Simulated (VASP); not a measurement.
# Ba2TeSe: structure and properties in VASP

What structure does Ba2TeSe take at this level, and what are its properties? The steps: rough relaxation of the start cell, full relaxation (RPBE), single point with fields (RPBE), band structure (RPBE), density of states (RPBE), band structure (RPBE + SOC), field gradients at the nuclei (RPBE), band structure (r2SCAN) and total and projected DOS (RPBE), changed input. The cell is invented: it takes the structure of a Materials Project entry for TePb2Se (space group 166 there), with some of its atoms replaced by other elements, volume scaled by an estimate. It may not be a known or stable phase.

Method: RPBE; plane waves and PAW (Ba_sv, Te, Se), in the first sound run; inputs show where later runs differ, in VASP 6.6.1.

This is a report of a sequence of runs, with most program output left out.

**1. The starting structure**

Before any relaxation, the start is as follows. It takes space group R-3m (No. 166, trigonal). The conventional cell has a = 4.572 Å, b = 4.572 Å, c = 22.388 Å, α = 90.00°, β = 90.00°, γ = 120.00°. Nearest to Ba lie 3 Se at 3.17 Å and 3 Te at 3.30 Å. Nearest to Te lie 6 Ba at 3.30 Å. Nearest to Se lie 6 Ba at 3.17 Å. It derives from TePb2Se. it takes the structure of a Materials Project entry for TePb2Se (space group 166 there), with some of its atoms replaced by other elements, volume scaled by an estimate. Farther neighbours and most contacts between anions are not listed.

**2. Rough relaxation of the start cell**

The start is only an estimate, so a cheap relaxation brings it near a minimum before any careful run. RPBE by itself binds more weakly than PBE and expands cells.

Contents of INCAR:

```
SYSTEM = Ba2TeSe
PREC = Normal
ENCUT = 400
EDIFF = 1E-05
NELM = 60
ISMEAR = 0
SIGMA = 0.05
LREAL = .FALSE.
ALGO = Fast
GGA = RP
NBANDS = 22
LORBIT = 11
LWAVE = .FALSE.
LCHARG = .FALSE.
KPAR = 2
IBRION = 2
NSW = 40
ISIF = 3
EDIFFG = -0.04
```

Contents of POSCAR:

```
Ba2TeSe
1.0
    2.2861760000      1.3199240000      7.4625500000
   -2.2861760000      1.3199240000      7.4625500000
    0.0000000000     -2.6398480000      7.4625500000
Ba Te Se
2 1 1
Direct
    0.7446973700      0.7446973700      0.7446973700
    0.2553026300      0.2553026300      0.2553026300
    0.5000000000      0.5000000000      0.5000000000
    0.0000000000      0.0000000000      0.0000000000
```

Contents of KPOINTS:

```
Automatic mesh
0
Gamma
4 4 4
0 0 0
```

Potentials, in the order of the species: Ba_sv, Te and Se (PBE family, release 64).

Started as:

```sh
> mpirun -np 2 vasp_std
```

Run time: 58 s. Hardware: 2 MPI ranks of Intel Xeon 6975P-C (Granite Rapids), shared host; peak memory 0.49 GiB; 1.9 min of CPU time.

The gap is read on the k-mesh alone, so it is an upper bound where the band edges lie off the mesh. Harder data sets than Ba_sv exist (the GW ones), and pressures, volumes and forces can shift noticeably with them. This relaxation is a rough one on cheap settings, only to bring the start near its minimum. The PAW data sets were made with PBE, which is usual practice but a small mismatch for other functionals. After so large a change of volume the plane waves of the start cell no longer fit, so the final stress carries a basis-set error. The run keeps the 12 symmetry operations of its start, so it cannot find a distortion of lower symmetry.

Relaxation path:

| step | energy less that of the first step (eV) | largest force (eV/Å) | pressure (GPa) | volume (Å³) |
| --- | --- | --- | --- | --- |
| 1 | 0.0000 | 0.0120 | 10.76 | 135.11 |
| 2 | -0.8659 | 0.1276 | -1.89 | 184.52 |
| 3 | -0.9565 | 0.1052 | 0.10 | 169.59 |
| 4 | -0.9567 | 0.1063 | 0.02 | 170.33 |
| 5 | -0.9563 | 0.1076 | -0.11 | 171.09 |
| 6 | -0.9576 | 0.0781 | -0.04 | 170.43 |
| 7 | -0.9581 | 0.0469 | 0.03 | 169.85 |
| 8 | -0.9573 | 0.0084 | 0.26 | 168.70 |
| 9 | -0.9581 | 0.0381 | 0.16 | 169.59 |
| 10 | -0.9581 | 0.0430 | 0.10 | 169.70 |
| 11 | -0.9586 | 0.0161 | 0.04 | 170.18 |

| conventional cell, symmetrised | before | after | change |
| --- | --- | --- | --- |
| a (Å) | 4.572 | 4.933 | +7.9 % |
| b (Å) | 4.572 | 4.933 | +7.9 % |
| c (Å) | 22.388 | 24.222 | +8.2 % |
| volume (Å³/atom) | 33.78 | 42.54 | +26.0 % |

The atoms that moved most (Å, as changes of fractional coordinates times the final cell):

| atom | dx | dy | dz | length |
| --- | --- | --- | --- | --- |
| Ba1 | 0.000 | 0.000 | 0.015 | 0.015 |
| Ba2 | 0.000 | 0.000 | -0.015 | 0.015 |

The relaxed structure:

```xyz
4
Lattice="2.4667 1.4241 8.0739 -2.4667 1.4241 8.0739 0.0000 -2.8483 8.0739" Properties=species:S:1:pos:R:3 pbc="T T T"
Ba    0.0000    0.0000   18.0531
Ba    0.0000    0.0000    6.1686
Te    0.0000    0.0000   12.1109
Se    0.0000    0.0000    0.0000
```

Numbers from this step:

- electrons: 32
- bands: 22
- irreducible k-points: 13
- symmetry operations: 12
- free energy (TOTEN): -16.99 eV
- Fermi energy: 1.872 eV
- pressure: 0.03715 GPa
- metallic: no
- valence top at k: 0, 0, 0
- conduction bottom at k: 0.5, 0.5, 0
- least direct gap at k: 0.5, 0.5, 0
- SCF cycles over all ionic steps: 81
- gap on the k-mesh: 1.858 eV
- least direct gap on the k-mesh: 2.192 eV

It ends with a largest force of 0.016 eV/Å and a pressure of 0.04 GPa.

**3. Full relaxation (RPBE)**

Properties are meant for the cell that this level of theory prefers, so cell and atoms are relaxed first (ISIF = 3) until forces and stress are small; EDIFFG sets the threshold.

Contents of INCAR:

```
SYSTEM = Ba2TeSe
PREC = Accurate
ENCUT = 400
EDIFF = 1E-06
NELM = 100
ISMEAR = 0
SIGMA = 0.05
LREAL = .FALSE.
ALGO = Normal
GGA = RP
NBANDS = 22
LORBIT = 11
LWAVE = .FALSE.
LCHARG = .FALSE.
KPAR = 2
IBRION = 2
NSW = 60
ISIF = 3
EDIFFG = -0.01
```

Contents of POSCAR:

```
Ba2TeSe
1.0
    2.4666814261      1.4241387789      8.0739036633
   -2.4666814261      1.4241387789      8.0739036633
    0.0000000000     -2.8482775577      8.0739036633
Ba Te Se
2 1 1
Direct
    0.7453289299      0.7453289299      0.7453289299
    0.2546710701      0.2546710701      0.2546710701
    0.5000000000      0.5000000000      0.5000000000
    0.0000000000      0.0000000000      0.0000000000
```

Contents of KPOINTS:

```
Automatic mesh
0
Gamma
5 5 5
0 0 0
```

Started as:

```sh
> mpirun -np 2 vasp_std
```

The job ended after 53 s (2 MPI ranks; peak memory 0.88 GiB; 1.7 min of CPU time).

Little changed from the start: no atom moved by 0.005 Å and no cell edge by 0.1 %.

Numbers from this step:

```yaml
irreducible_k_points: 19
free_energy_toten: -17.00 eV
fermi_energy: 1.874 eV
pressure: 0.002974 GPa
conduction_bottom_at_k: -0.4, -0.4, 0.2
least_direct_gap_at_k: -0.4, -0.4, 0.2
scf_cycles_over_all_ionic_steps: 19
gap_on_the_k_mesh: 1.951 eV
least_direct_gap_on_the_k_mesh: 2.276 eV
```

It ends with a largest force of 0.008 eV/Å and a pressure of 0.00 GPa.

**4. Single point with fields (RPBE)**

The relaxed cell gets a fresh self-consistent run, on a basis set for its own volume, to fix the density and to check the remaining stress.

INCAR, as its differences from that of step 3:

```diff
@@ -13,7 +13,5 @@
 LWAVE = .FALSE.
-LCHARG = .FALSE.
-KPAR = 2
-IBRION = 2
-NSW = 60
-ISIF = 3
-EDIFFG = -0.01
+LCHARG = .TRUE.
+ISIF = 2
+LELF = .TRUE.
+LVHAR = .TRUE.
```

Contents of POSCAR:

```
Ba2TeSe
1.0
    2.4661263638      1.4238183138      8.0763280829
   -2.4661263638      1.4238183138      8.0763280829
    0.0000000000     -2.8476366275      8.0763280829
Ba Te Se
2 1 1
Direct
    0.7453535018      0.7453535018      0.7453535018
    0.2546464982      0.2546464982      0.2546464982
    0.5000000000      0.5000000000      0.5000000000
    0.0000000000      0.0000000000      0.0000000000
```

KPOINTS is that of step 3.

Started as:

```sh
> mpirun -np 2 vasp_std
```

Run time: 37 s. Hardware: 2 MPI ranks; peak memory 0.61 GiB.

This step gave:

| Item | Value |
| --- | --- |
| SCF cycles | 15 |
| Fermi energy | 1.873 eV |
| pressure | 7.34e-4 GPa |

Valence electrons inside each PAW sphere by angular momentum. Sphere charges, by row:

| atom | s (e) | p (e) | d (e) | tot (e) |
| --- | --- | --- | --- | --- |
| Ba1 | 2.008 | 5.625 | 0.235 | 7.869 |
| Ba2 | 2.008 | 5.625 | 0.235 | 7.869 |
| Te3 | 1.335 | 2.129 | 0.003 | 3.466 |
| Se4 | 1.432 | 2.421 | 0.002 | 3.855 |

ELF in the ac plane of the cell as run, not the conventional one, at fractional y = 0.000, with atoms of Se within 0.2 Å of it. It is the smooth field of the valence electrons, not physical close to the nuclei.

Ten even steps from '_' (0.01) to '@' (0.86), each cell a mean:
```
++**@@@@@@++..________________________::##@@@@%%
@@##%%@@@@%%--__________________________--##@@@@
@@@@@@@@@@@@**::______________..__________--##@@
%%@@@@@@@@@@%%==..__::::..______....________--**
++##@@@@@@@@@@**::__::++++--..__......________::
..--**%%@@@@@@%%==....++####==..__......________
____..--**##%%%%**..__--##@@%%++::__......______
________..--++****--__..++%%@@%%**::__....______
____________..::----..__..**@@@@%%++..__________
______..::::..____....____::**%%@@%%++..________
______..--++++--..__________..++%%%%##--________
________::**####++..__________..--****==..______
__________==##@@%%**::____________::--==::______
__________..++%%@@@@**::____..::..__......______
______..____..++%%@@@@**..__..==++==::..________
______......__..++%%@@%%==....==######==::______
________......__..==##%%**--__::##%%@@%%##++::__
..________......__..--****==....++%%@@@@@@@@##==
**--________......____::----..__::##@@@@@@@@@@%%
@@##--..______....______......__..++@@@@@@@@@@@@
@@@@##==__________________________::##@@@@@@%%@@
%%@@@@##--__________________________==%%@@@@##**
++%%@@@@##::________________________..**@@@@%%++
```
Columns run along a (8.6 Å), rows up along c (8.6 Å). Atoms in or near the plane, at fractional coordinates: Se at (0.00, 0.00).

Electrostatic potential energy in the ac plane of the cell as run, not the conventional one, at fractional y = 0.000, with atoms of Se within 0.2 Å of it. With pseudopotentials it is smooth inside the atoms' cores, unlike the true potential.

Ten even steps from '_' (-39 eV) to '@' (4 eV), each cell a mean:
```
--::__++@@@@@@@@@@@@@@@@@@@@@@@@@@@@@@@@@@@@++__
______..##@@@@@@@@@@@@@@@@@@@@@@@@@@@@@@@@@@@@++
**..____==%%@@@@@@@@%%@@@@@@@@@@@@@@@@@@@@@@@@@@
@@##==::==%%@@@@@@%%%%%%%%@@@@@@@@@@@@@@@@@@@@@@
@@@@%%####%%@@@@@@@@%%####%%%%@@@@@@@@@@@@@@@@@@
@@@@@@@@@@@@@@@@@@@@%%########%%@@@@@@@@@@@@@@@@
@@@@@@@@@@@@@@@@@@@@@@%%########%%@@@@@@@@@@@@@@
@@@@@@@@@@@@@@@@@@@@@@%%####**####%%@@@@@@@@@@@@
@@@@@@%%%%@@@@@@@@@@@@@@%%####**####%%@@@@@@@@@@
@@@@@@%%%%%%%%@@@@@@@@@@@@%%####**####%%@@@@@@@@
@@@@@@%%%%####%%%%@@@@@@@@@@%%########%%@@@@@@@@
@@@@@@@@%%########%%@@@@@@@@@@%%%%####%%%%@@@@@@
@@@@@@@@%%%%########%%@@@@@@@@@@@@%%%%%%%%@@@@@@
@@@@@@@@@@%%####**####%%@@@@@@@@@@@@@@%%%%%%@@@@
@@@@@@@@@@@@%%####**####%%@@@@@@@@@@@@@@@@@@@@@@
@@@@@@@@@@@@@@%%####**##%%%%@@@@@@@@@@@@@@@@@@@@
@@@@@@@@@@@@@@@@%%########%%@@@@@@@@@@@@@@@@@@@@
@@@@@@@@@@@@@@@@@@%%%%####%%%%@@@@@@%%%%%%@@@@@@
@@@@@@@@@@@@@@@@@@@@@@%%%%%%%%@@@@@@%%##++**%%@@
@@@@@@@@@@@@@@@@@@@@@@@@%%%%%%@@@@@@@@##..__::**
++%%@@@@@@@@@@@@@@@@@@@@@@@@@@@@@@@@@@%%--______
__==%%@@@@@@@@@@@@@@@@@@@@@@@@@@@@@@@@@@**..__..
==__==@@@@@@@@@@@@@@@@@@@@@@@@@@@@@@@@@@@@++__--
```
Columns run along a (8.6 Å; values clipped at the 3rd and 97th percentile), rows up along c (8.6 Å). Atoms in or near the plane, at fractional coordinates: Se at (0.00, 0.00).

Valence density in the ac plane of the cell as run, not the conventional one, at fractional y = 0.000, with atoms of Se within 0.2 Å of it. It is the smooth field of the valence electrons, not physical close to the nuclei.

Ten even steps from '_' (-0.02 e/Å³) to '@' (0.83 e/Å³), each cell a mean:
```
..::%%##--..____________________________..--##%%
%%**##@@**::..____________________________..--##
##@@@@@@%%==::..____..______________________..--
--++%%@@%%++--..............__________________..
..::==****++--::......::::::....________________
__....::--==--::......::--==::....______________
____....::::::::......::--++++--....____________
______..............__..::==****--::..__________
______............______..::++##**--....________
______..........__________..::++**++--..________
______....::::....__________..::====--::..______
________..--==--::..__________..::----::..______
________..::==++++--..__________....::::..______
__________..--++**++--..________..........______
__________....--**##++::..____............______
____________....--++**==::..........::......____
______________....--====--........::----::....__
________________....::----::......::==++++--::..
..__________________....::........::==##%%##++::
--..____________________............--##@@@@@@**
##==..____________________________..::++@@@@%%@@
%%%%==..____________________________..::**@@++::
__##%%--..____________________________..--##%%..
```
Columns run along a (8.6 Å), rows up along c (8.6 Å). Atoms in or near the plane, at fractional coordinates: Se at (0.00, 0.00).

In this run the pressure is 0.00 GPa, small enough to go on.

**5. Band structure (RPBE)**

The mesh alone shows little of the dispersion and can miss band extrema, so KPOINTS_OPT adds a path through the symmetry points after the self-consistent cycle.

Contents of INCAR:

```
SYSTEM = Ba2TeSe
PREC = Accurate
ENCUT = 400
EDIFF = 1E-06
NELM = 100
ISMEAR = 0
SIGMA = 0.05
LREAL = .FALSE.
ALGO = Normal
GGA = RP
NBANDS = 30
LORBIT = 11
LWAVE = .FALSE.
LCHARG = .FALSE.
KPAR = 2
```

POSCAR is that of step 4.

KPOINTS is that of step 4.

Contents of KPOINTS_OPT:

```
Line mode
16
Line-mode
Reciprocal
  0.00000000   0.00000000   0.00000000 GAMMA
  0.50000000   0.00000000   0.00000000 L

  0.50000000   0.00000000   0.00000000 L
  0.50000000   0.18738668  -0.18738668 B1

  0.81261332   0.50000000   0.18738668 B
  0.50000000   0.50000000   0.50000000 Z

  0.50000000   0.50000000   0.50000000 Z
  0.00000000   0.00000000   0.00000000 GAMMA

  0.00000000   0.00000000   0.00000000 GAMMA
  0.34369334   0.00000000  -0.34369334 X

  0.65630666   0.34369334   0.00000000 Q
  0.50000000   0.50000000   0.00000000 F

  0.50000000   0.50000000   0.00000000 F
  0.65630666   0.65630666   0.18738668 P1

  0.65630666   0.65630666   0.18738668 P1
  0.50000000   0.50000000   0.50000000 Z

  0.50000000   0.00000000   0.00000000 L
  0.81261332   0.34369334   0.34369334 P
```

Started as:

```sh
> mpirun -np 2 vasp_std
```

The job ended after 3.8 min (2 MPI ranks; peak memory 0.87 GiB; 7.5 min of CPU time).

Spin-orbit coupling is off here; with elements this heavy it splits and shifts levels by tenths of an eV or more.

Numbers from this step:

```
SCF cycles                        : 14
bands                             : 30
Fermi energy                      : 1.880 eV
pressure                          : 0.003610 GPa
least gap on mesh and path        : 1.859 eV
least direct gap on mesh and path : 2.193 eV
conduction bottom at k            : 0.5, 0.5, 0
least direct gap at k             : 0.5, 0.5, 0
```

The electronic bands at the labelled points (eV, zero at the valence-band top; v1 is the highest filled band, c1 the lowest empty one):

| point | v4 | v3 | v2 | v1 | c1 | c2 | c3 | c4 |
| --- | --- | --- | --- | --- | --- | --- | --- | --- |
| Γ | -1.13 | -0.11 | 0.00 | 0.00 | 2.71 | 3.21 | 3.21 | 3.22 |
| 0.47 of the way | -1.05 | -0.85 | -0.46 | -0.28 | 2.90 | 3.52 | 3.90 | 4.04 |
| L | -1.01 | -0.98 | -0.88 | -0.53 | 2.84 | 3.03 | 4.78 | 5.13 |
| 0.53 of the way | -1.00 | -0.99 | -0.79 | -0.71 | 3.37 | 3.65 | 4.08 | 4.33 |
| B1 | -1.01 | -0.88 | -0.88 | -0.83 | 3.25 | 3.47 | 4.36 | 4.63 |
| jump to B | -1.01 | -0.88 | -0.88 | -0.83 | 3.25 | 3.47 | 4.36 | 4.63 |
| 0.47 of the way | -1.00 | -0.60 | -0.58 | -0.52 | 2.72 | 2.89 | 4.07 | 4.42 |
| Z | -0.94 | -0.94 | -0.35 | -0.35 | 3.30 | 3.41 | 3.79 | 3.79 |
| 0.47 of the way | -1.04 | -0.59 | -0.18 | -0.18 | 3.17 | 3.37 | 3.42 | 3.42 |
| Γ | -1.13 | -0.11 | 0.00 | 0.00 | 2.71 | 3.21 | 3.21 | 3.22 |
| 0.47 of the way | -1.03 | -0.88 | -0.70 | -0.37 | 3.37 | 3.56 | 3.70 | 3.96 |
| X | -0.99 | -0.91 | -0.87 | -0.83 | 3.26 | 3.81 | 3.94 | 4.76 |
| jump to Q | -0.99 | -0.91 | -0.87 | -0.83 | 3.26 | 3.81 | 3.94 | 4.76 |
| 0.47 of the way | -1.06 | -0.97 | -0.72 | -0.59 | 2.34 | 4.08 | 4.44 | 5.07 |
| F | -1.09 | -1.02 | -0.42 | -0.33 | 1.86 | 4.45 | 4.63 | 4.70 |
| 0.47 of the way | -1.10 | -1.03 | -0.43 | -0.34 | 1.88 | 4.39 | 4.64 | 4.65 |
| P1 | -1.10 | -1.04 | -0.48 | -0.36 | 1.97 | 4.24 | 4.56 | 4.66 |
| 0.47 of the way | -1.04 | -0.63 | -0.48 | -0.31 | 2.36 | 3.61 | 3.88 | 4.02 |
| Z | -0.94 | -0.94 | -0.35 | -0.35 | 3.30 | 3.41 | 3.79 | 3.79 |
| jump to L | -1.01 | -0.98 | -0.88 | -0.53 | 2.84 | 3.03 | 4.78 | 5.13 |
| 0.47 of the way | -1.03 | -1.03 | -0.74 | -0.47 | 2.38 | 3.58 | 4.69 | 4.97 |
| P | -1.10 | -1.04 | -0.48 | -0.36 | 1.97 | 4.24 | 4.56 | 4.66 |

Of the projections kept (Ba, Te, Se), the largest for each band there; the rest of the weight can lie on other orbitals:

| point | v4 | v3 | v2 | v1 | c1 | c2 | c3 | c4 |
| --- | --- | --- | --- | --- | --- | --- | --- | --- |
| Γ | Se 0.66 | Se 0.50 | Te 0.69 | Te 0.69 | Ba 0.47 | Ba 0.94 | Ba 0.94 | Ba 0.93 |
| L | Se 0.85 | Se 0.86 | Te 0.82 | Te 0.85 | Ba 0.88 | Ba 0.79 | Ba 0.73 | Ba 0.75 |
| B1 | Se 0.74 | Se 0.52 | Te 0.64 | Te 0.78 | Ba 0.82 | Ba 0.82 | Ba 0.81 | Ba 0.82 |
| B | Se 0.74 | Se 0.52 | Te 0.64 | Te 0.78 | Ba 0.82 | Ba 0.82 | Ba 0.81 | Ba 0.82 |
| Z | Se 0.87 | Se 0.87 | Te 0.85 | Te 0.85 | Ba 0.81 | Ba 0.87 | Ba 0.95 | Ba 0.95 |
| Γ | Se 0.66 | Se 0.50 | Te 0.69 | Te 0.69 | Ba 0.47 | Ba 0.94 | Ba 0.94 | Ba 0.93 |

The path lowers the gap by 0.09 eV against the mesh alone, so a band edge lies off the mesh.

(Continued in part 2 of 2.)

[Lines on the potential files, build, host, timing and source positions are cut from VASP's logs without a mark.]

[Logs are printed without paths, hosts, clocks, repeated set-up lines and the standing remarks that a program may print on its own settings, such as how far it seeks lower states.]

[Hosts, paths, dates, database ids (printed as entryN), source tags and the programs' standing remarks are cut or masked in the printed files.]

[A measured line is paired with the nearest computed mode of its activity, which favours agreement.]

[In band tables of VASP the shares of atoms and orbitals are scaled to a sum of 1 inside the atoms' spheres.]
